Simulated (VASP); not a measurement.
# Ta2O5 (I-42m) in VASP: single point with PBEsol

Aim: the single point of Ta2O5 with PBEsol.

Program: VASP 6.6.1. These are calculated values, not measurements. Logs are shortened: lines on timing, memory, paths and dates and some standing lists are left out, and cuts for length are marked.

## 1. The cell of the first run

Symmetry: I-42m, No. 121, tetragonal system. Conventional cell: a = 5.241 Å, b = 5.241 Å, c = 9.583 Å, α = 90.00°, β = 90.00°, γ = 90.00°. Ta (site symmetry 2mm) has 5 O at 1.90 to 2.01 Å within 2.5 Å. O (site symmetry -42m) has 2 Ta at 1.92 Å within 2.5 Å. Within 2.5 Å of O (site symmetry m) lie 2 Ta at 1.90 to 2.01 Å.

## 2. Single point, PBEsol (atoms displaced along a vibrational mode, then relaxed in part)

The input, INCAR:

```
SYSTEM = Ta2O5
ALGO     = Normal         ! electronic algorithm
EDIFF    = 1E-6           ! SCF threshold, eV
ENCUT    = 520            ! plane-wave cutoff, eV
GGA      = PS             ! functional
ISIF     = 2              ! what is computed and relaxed
ISMEAR   = 0              ! smearing method
LASPH    = .TRUE.         ! aspherical terms in the spheres
LCHARG   = .FALSE.        ! write CHGCAR
LREAL    = .FALSE.        ! projectors in reciprocal space
LWAVE    = .FALSE.        ! write WAVECAR
NBANDS   = 35             ! bands
NELM     = 100            ! most SCF steps
PREC     = Accurate       ! precision mode
SIGMA    = 0.05           ! smearing width, eV
```

The input, KPOINTS:

```
k-points
0
G
  8 8 8
  0 0 0
```

The input, POSCAR:

```
Ta2O5
1.0
   -2.6203668213      2.6203668213      4.7914432318
    2.6203668213     -2.6203668213      4.7914432318
    2.6203668213      2.6203668213     -4.7914432318
Ta O
2 5
Direct
    0.1998782026      0.1998782026      0.0000000000
    0.8001217974      0.8001217974      0.0000000000
    0.0000000000      0.0000000000      0.0000000000
    0.4836914714     -0.0563548264      0.0000000000
   -0.0563548264      0.4836914714      0.0000000000
    0.0563548264      0.0563548264      0.5400462978
    0.5163085286      0.5163085286      0.4599537022
```

Potentials or basis: VASP PAW PBE potentials, release 64 (Ta_pv, O).

Launch:

```
$ cat potpaw_PBE.64/Ta_pv/POTCAR potpaw_PBE.64/O/POTCAR > POTCAR
$ mpirun -np 1 vasp_std > vasp.out
```

OUTCAR:

```text
SYSTEM = Ta2O5
   EDIFF = 1E-6
   ENCUT = 520
   GGA = PS
   ISIF = 2
   ISMEAR = 0
   LASPH = .TRUE.
   LREAL = .FALSE.
   NELM = 100
   PREC = Accurate

 ion  position               nearest neighbor table
   1  0.200  0.200  0.000-   6 1.90   7 1.90   3 1.92   4 2.01   5 2.01
   2  0.800  0.800  0.000-   4 1.90   5 1.90   3 1.92   7 2.01   6 2.01
   3  0.000  0.000  0.000-   1 1.92   2 1.92
   4  0.484  0.944  0.000-   2 1.90   1 2.01
   5  0.944  0.484  0.000-   2 1.90   1 2.01
   6  0.056  0.056  0.540-   1 1.90   2 2.01
   7  0.516  0.516  0.460-   1 1.90   2 2.01

  LATTYP: Found a body centered tetragonal cell.
 ALAT       =     5.2407336426
 C/A-ratio  =     1.8285391163

  Lattice vectors:

 A1 = (  -2.6203668213,   2.6203668213,   4.7914432318)
 A2 = (   2.6203668213,  -2.6203668213,   4.7914432318)
 A3 = (   2.6203668213,   2.6203668213,  -4.7914432318)

Analysis of symmetry for initial positions (statically):
=====================================================================
 Subroutine PRICEL returns:
 Original cell was already a primitive cell.

 Routine SETGRP: Setting up the symmetry group for a
 body centered tetragonal supercell.

 Subroutine GETGRP returns: Found  8 space group operations
 (whereof  8 operations were pure point group operations)
 out of a pool of 16 trial point group operations.

The static configuration has the point symmetry D_2d.

Analysis of symmetry for dynamics (positions and initial velocities):
=====================================================================
 Subroutine PRICEL returns:
 Original cell was already a primitive cell.

 Routine SETGRP: Setting up the symmetry group for a
 body centered tetragonal supercell.

 Subroutine GETGRP returns: Found  8 space group operations
 (whereof  8 operations were pure point group operations)
 out of a pool of 16 trial point group operations.

The dynamic configuration has the point symmetry D_2d.

 Subroutine INISYM returns: Found  8 space group operations
 (whereof  8 operations are pure point group operations),
 and found     1 'primitive' translations

----------------------------------------------------------------------------------------

                                     Primitive cell

  volume of cell :     131.5984

  direct lattice vectors                    reciprocal lattice vectors
    -2.620366821  2.620366821  4.791443232     0.000000000  0.190812979  0.104352692
     2.620366821 -2.620366821  4.791443232     0.190812979  0.000000000  0.104352692
     2.620366821  2.620366821 -4.791443232     0.190812979  0.190812979  0.000000000

  length of vectors
     6.057274371  6.057274371  6.057274371     0.217483511  0.217483511  0.269850303

  position of ions in fractional coordinates (direct lattice)
     0.199878203  0.199878203  0.000000000
     0.800121797  0.800121797  0.000000000
     0.000000000  0.000000000  0.000000000
     0.483691471  0.943645174  0.000000000
     0.943645174  0.483691471  0.000000000
     0.056354826  0.056354826  0.540046298
     0.516308529  0.516308529  0.459953702

  ion indices of the primitive-cell ions
   primitive index   ion index
                 1           1
                 2           2
                 3           3
                 4           4
                 5           5
                 6           6
                 7           7

----------------------------------------------------------------------------------------

 KPOINTS: k-points

Automatic generation of k-mesh.
 Grid dimensions read from file:
 generate k-points for:    8    8    8

 Generating k-lattice:

  Cartesian coordinates                     Fractional coordinates (reciprocal lattice)
     0.000000000  0.023851622  0.013044087     0.125000000  0.000000000  0.000000000
     0.023851622  0.000000000  0.013044087     0.000000000  0.125000000  0.000000000
     0.023851622  0.023851622  0.000000000     0.000000000  0.000000000  0.125000000

  Length of vectors
     0.027185439  0.027185439  0.033731288

  Shift w.r.t. Gamma in fractional coordinates (k-lattice)
     0.000000000  0.000000000  0.000000000

 Subroutine IBZKPT returns following result:
 ===========================================

 Found     59 irreducible k-points:

 Following reciprocal coordinates:
            Coordinates               Weight
  0.000000  0.000000  0.000000      1.000000
  0.125000  0.000000  0.000000      8.000000
  0.250000  0.000000  0.000000      8.000000
  0.375000  0.000000 -0.000000      8.000000
  0.500000  0.000000  0.000000      4.000000
  0.125000  0.125000  0.000000      8.000000
[... 16 lines left out ...]
  0.250000  0.125000  0.125000     16.000000
  0.375000  0.125000  0.125000      8.000000
 [... further k-points ...]
   k-points           NKPTS =     59   k-points in BZ     NKDIM =     59   number of bands    NBANDS=     35
   number of dos      NEDOS =    301   number of ions     NIONS =      7
   total plane-waves  NPLWV = 110592
   dimension x,y,z NGX =    48 NGY =   48 NGZ =   48
   dimension x,y,z NGXF=    96 NGYF=   96 NGZF=   96
   ions per type =               2   5
   NGX,Y,Z   is equivalent  to a cutoff of  13.17, 13.17, 13.17 a.u.
   NGXF,Y,Z  is equivalent  to a cutoff of  26.35, 26.35, 26.35 a.u.
 SYSTEM =  Ta2O5
   PREC   = accura    normal or accurate (medium, high low for compatibility)
   ISTART =      0    job   : 0-new  1-cont  2-samecut
   ICHARG =      2    charge: 1-file 2-atom 10-const
   ISPIN  =      1    spin polarized calculation?
   LNONCOLLINEAR =      F non collinear calculations
   LSORBIT =      F    spin-orbit coupling
   LASPH  =      T    aspherical Exc in radial PAW
   ENCUT  =  520.0 eV  38.22 Ry    6.18 a.u.  11.26 11.26 11.26*2*pi/ulx,y,z
   NELM   =    100;   NELMIN=  2; NELMDL= -5     # of ELM steps
   EDIFF  = 0.1E-05   stopping-criterion for ELM
   LREAL  =      F    real-space projection
   EDIFFG = 0.1E-04   stopping-criterion for IOM
   NSW    =      0    number of steps for IOM
   IBRION =     -1    ionic relax: 0-MD 1-quasi-New 2-CG
   NFREE  =      0    steps in history (QN), initial steepest desc. (CG)
   ISIF   =      2    stress and relaxation
   ISYM   =      2    0-nonsym 1-usesym 2-fastsym
   POTIM  = 0.5000    time-step for ionic-motion
   TEBEG  =    0.0;   TEEND  =   0.0 temperature during run
   PSTRESS=    0.0 pullay stress
   NELECT =      52.0000    total number of electrons
   NUPDOWN=      -1.0000    fix difference up-down
   EMIN   =  10.00;   EMAX   =-10.00  energy-range for DOS
   EFERMI =   0.00;   METHOD = LEGACY
   ISMEAR =     0;   SIGMA  =   0.05  broadening in eV -4-tet -1-fermi 0-gaus
   EFERMI_NEDOS =   21; number of points for ismear=-14 and -15
   IALGO  =     38    algorithm
   IMIX   =      4    mixing-type and parameters
     AMIX     =   0.40;   BMIX     =  1.00
     AMIX_MAG =   1.60;   BMIX_MAG =  1.00
  volume/ion in A,a.u.               =      18.80       126.87
  Fermi-wavevector in a.u.,A,eV,Ry     =   1.201321  2.270168 19.635552  1.443172
  Thomas-Fermi vector in A             =   2.337133
   LORBIT       =      0    0 simple, 1 ext, 2 COOP (PROOUT), +10 PAW based schemes
   GGA     = PS    functional components
   LHFCALC =     F    Hartree Fock is set to
   AEXX    =    0.0000 exact exchange contribution
   IVDW    =     0    specifies the selected vdW correction
   LEPSILON=     F    determine dielectric tensor
   LRPA    =     F    only Hartree local field effects (RPA)
 non-spin polarized calculation
 Gauss-broadening in eV      SIGMA  =   0.05
  energy-cutoff  :      520.00
  volume of cell :      131.60
 maximum number of plane-waves:      3572
 NGX is ok and might be reduce to    48
   NGX = 23   NGY = 23   NGZ = 23

 number of electron      51.9999997 magnetization

 Free energy of the ion-electron system (eV)
  ---------------------------------------------------
  ext. energy  EPLUGINS =         0.00000000
  ---------------------------------------------------
  free energy    TOTEN  =       -70.33410866 eV

  energy without entropy =      -70.33410866  energy(sigma->0) =      -70.33410866

 E-fermi :  -0.6562     XC(G=0):  -8.2960

 val. band max:       -0.8645819895   @ k =   0.5000   0.5000   0.5000
 cond. band min:       1.3375420233   @ k =   0.0000   0.0000   0.0000
 fundamental gap:      2.2021240128
 Fermi energy:        -0.6562129356

 k-point     1 :       0.0000    0.0000    0.0000
  band No.  band energies     occupation
      1     -35.5371      2.00000
      2     -35.4544      2.00000
      3     -35.4051      2.00000
      4     -35.4051      2.00000
      5     -35.2677      2.00000
      6     -35.2677      2.00000
[... 27 lines left out ...]
     34       5.4895      0.00000
     35       6.0330      0.00000

 k-point     2 :       0.1250    0.0000    0.0000
  band No.  band energies     occupation
      1     -35.5371      2.00000
      2     -35.4560      2.00000
      3     -35.4018      2.00000
      4     -35.4009      2.00000
      5     -35.2710      2.00000
      6     -35.2709      2.00000
[... 27 lines left out ...]
     34       5.4007      0.00000
     35       6.1564      0.00000

 k-point     3 :       0.2500    0.0000    0.0000
  band No.  band energies     occupation
      1     -35.5370      2.00000
      2     -35.4589      2.00000
      3     -35.3930      2.00000
      4     -35.3910      2.00000
      5     -35.2796      2.00000
      6     -35.2793      2.00000
[... 27 lines left out ...]
     34       5.1484      0.00000
     35       6.2212      0.00000
[... 723 lines left out ...]
 k-point    23 :       0.2500    0.1250    0.1250
  band No.  band energies     occupation
      1     -35.5360      2.00000
      2     -35.4593      2.00000
      3     -35.4052      2.00000
      4     -35.3841      2.00000
      5     -35.2871      2.00000
      6     -35.2678      2.00000
[... 27 lines left out ...]
     34       5.4059      0.00000
     35       6.1041      0.00000

 k-point    24 :       0.3750    0.1250    0.1250
  band No.  band energies     occupation
      1     -35.5357      2.00000
      2     -35.4599      2.00000
      3     -35.3963      2.00000
      4     -35.3955      2.00000
      5     -35.2763      2.00000
      6     -35.2760      2.00000
[... 27 lines left out ...]
     34       5.5595      0.00000
     35       6.4079      0.00000

 [... further k-points ...]

------------------------ aborting loop because EDIFF is reached ----------------------------------------

  FORCE on cell =-STRESS in cart. coord.  units (eV):
  Direction    XX          YY          ZZ          XY          YZ          ZX
  --------------------------------------------------------------------------------------
  -------------------------------------------------------------------------------------
  Total       -5.5776515     -5.5776515     -3.1221445      0.0000000     -0.0000000      0.0000000
  in kB      -67.9065138    -67.9065138    -38.0113295      0.0000000     -0.0000000      0.0000000
  external PRESSURE =     -57.9414524 kB  Pullay stress =       0.0000000 kB

 VOLUME and BASIS-vectors are now :
 -----------------------------------------------------------------------------
  energy-cutoff  :      520.00
  volume of cell :      131.60
      direct lattice vectors                 reciprocal lattice vectors
    -2.620366821  2.620366821  4.791443232     0.000000000  0.190812979  0.104352692
     2.620366821 -2.620366821  4.791443232     0.190812979  0.000000000  0.104352692
     2.620366821  2.620366821 -4.791443232     0.190812979  0.190812979  0.000000000

 POSITION                                       TOTAL-FORCE (eV/Angst)
 -----------------------------------------------------------------------------------
      0.00000      0.00000      1.91541        -0.000000     -0.000000     -0.026400
      0.00000      0.00000      7.66748        -0.000000     -0.000000      0.026400
      0.00000      0.00000      0.00000        -0.000000     -0.000000      0.000000
      1.20525     -1.20525      6.83900         0.051802     -0.051802     -0.056244
     -1.20525      1.20525      6.83900        -0.051802      0.051802     -0.056244
      1.41512      1.41512     -2.04756        -0.051802     -0.051802      0.056244
      1.20525      1.20525      2.74388         0.051802      0.051802      0.056244
 -----------------------------------------------------------------------------------
    total drift:                               -0.000000     -0.000000     -0.000000

  FREE ENERGIE OF THE ION-ELECTRON SYSTEM (eV)
  ---------------------------------------------------
  free  energy   TOTEN  =       -70.3341086628 eV

  energy  without entropy=      -70.3341086628  energy(sigma->0) =      -70.33410866
```

Wall time 7.7 min (1 thread of Intel Xeon 8259CL, shared host); peak memory 0.45 GiB.

Results:

* Free energy: -70.3341 eV
* Pressure: -5.8 GPa
* Largest force: 0.092 eV/Å
* Band gap on the k mesh: 2.20 eV (least direct gap 2.22 eV)

Forces in eV/Å, atoms in the order of the input:
```
Ta   0.000  0.000 -0.026
Ta   0.000  0.000  0.026
O    0.000  0.000  0.000
O    0.052 -0.052 -0.056
O   -0.052  0.052 -0.056
O   -0.052 -0.052  0.056
O    0.052  0.052  0.056
```

Caveat: the cell differs from its parent crystal (atoms displaced along a vibrational mode, then relaxed in part); the cell stands under tension; the PAW data sets were made with another functional, which shifts forces and pressure a little; spin-orbit coupling is left out, which moves the levels of the heavy elements. A k mesh can miss the band edges.
